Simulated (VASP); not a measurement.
KPbO3 under changes of volume

One of the cells (16.917 Å³/atom); the others are scaled copies at fixed shape and fractional positions:

```
Pb K O
1.0
     4.38966    0.00000    0.00000
     0.00000    4.38966    0.00000
     0.00000    0.00000    4.38966
Pb K O
1 1 3
Direct
  0.50000 0.50000 0.50000
  0.00000 0.00000 0.00000
  0.00000 0.50000 0.50000
  0.50000 0.00000 0.50000
  0.50000 0.50000 0.00000
```

The cell comes from a database or a generator and needn't be the stable form of this composition.

| Item | Value |
| --- | --- |
| Program | VASP 6.6.1 |
| Functional | PBEsol |
| Potentials or basis | VASP PAW PBE potentials, release 64 (Pb_d, K_sv, O) |
| Cutoff | 520 eV |
| k mesh | 6 × 6 × 6 |
| Occupations | fermi-dirac, width 0.05 eV |
| Spin | no spin polarisation |

```csv
volume (Å³/atom),energy over the lowest point (meV/atom),pressure (GPa)
15.590,0.00,0.3
15.922,0.91,-1.4
16.254,4.93,-2.8
16.917,21.03,-5.3
17.249,?,?
17.580,46.39,-7.3
```

Q: What does the run at 17.249 Å³/atom give?

A: Energy over the lowest point 32.66 meV/atom; pressure -6.3 GPa.

Worked out: A Birch-Murnaghan fit of order 3 (a polynomial in V^(-2/3)) to the other rows has its minimum at 15.66 Å³/atom with B0 = V·E''(V) = 76 GPa and B' = 3.5. It gives 32.68 meV/atom at 17.249 Å³/atom, against the run's 32.66, and -dE/dV = -6.1 GPa, against -6.3.

Energies are extrapolated to zero smearing.

Caveats: the PAW data sets were made with another functional, which shifts forces and pressure a little; an odd number of electrons without spin polarisation forces a metal; a magnetic or distorted state may lie lower.

Timing: 6 timed runs behind this (PBEsol equation of state; inputs of 5 atoms) needed 21 to 38 s of wall time each (median 28 s), on 2 MPI ranks of AMD EPYC 7R43 (Zen 3). Launch command: `mpirun -np 2 vasp_std > vasp.out`. The hosts were shared with other jobs, which can slow a run.
